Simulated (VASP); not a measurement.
A run of VASP 6.6.1:

File INCAR:

```
SYSTEM = LiF
ALGO = Normal
EDIFF = 1E-7
ENCUT = 580
GGA = CA
IBRION = 0
ISMEAR = 0
ISYM = 0
KPAR = 2
LASPH = .TRUE.
LCHARG = .FALSE.
LREAL = .FALSE.
LWAVE = .FALSE.
NELMIN = 4
NSW = 9
POTIM = 1
PREC = Accurate
SIGMA = 0.03
SMASS = -2
```

File KPOINTS:

```
Automatic mesh
0
Gamma
  4 4 4
  0 0 0
```

Contents of POSCAR:

```
LiF
1.0
    0.0000000000      2.0140000000      2.0140000000
    2.0140000000      0.0000000000      2.0140000000
    2.0140000000      2.0140000000      0.0000000000
F Li
1 1
Direct
    0.5053139414      0.4946860586      0.4946860586
   -0.0145470318      0.0145470318      0.0145470318

    0.0053511390   0.0000000000   0.0000000000
   -0.0146488610   0.0000000000   0.0000000000
```

Potentials or basis: VASP PAW LDA potentials, release 64 (F, Li_sv).

The run is started by

```sh
$ cat potpaw_LDA.64/F/POTCAR potpaw_LDA.64/Li_sv/POTCAR > POTCAR
$ mpirun -np 2 vasp_std > vasp.out
```

Hardware: 2 MPI ranks on Intel(R) Xeon(R) Platinum 8488C (Sapphire Rapids), on a shared host.

**Question.** Estimate the wall time of this run.

**Answer.** It took 5.6 s on 2 MPI ranks on Intel(R) Xeon(R) Platinum 8488C (Sapphire Rapids), with other jobs on the host, peak memory 0.13 GiB a rank. Counts: scf iterations 46, k points 36, ion steps 9.
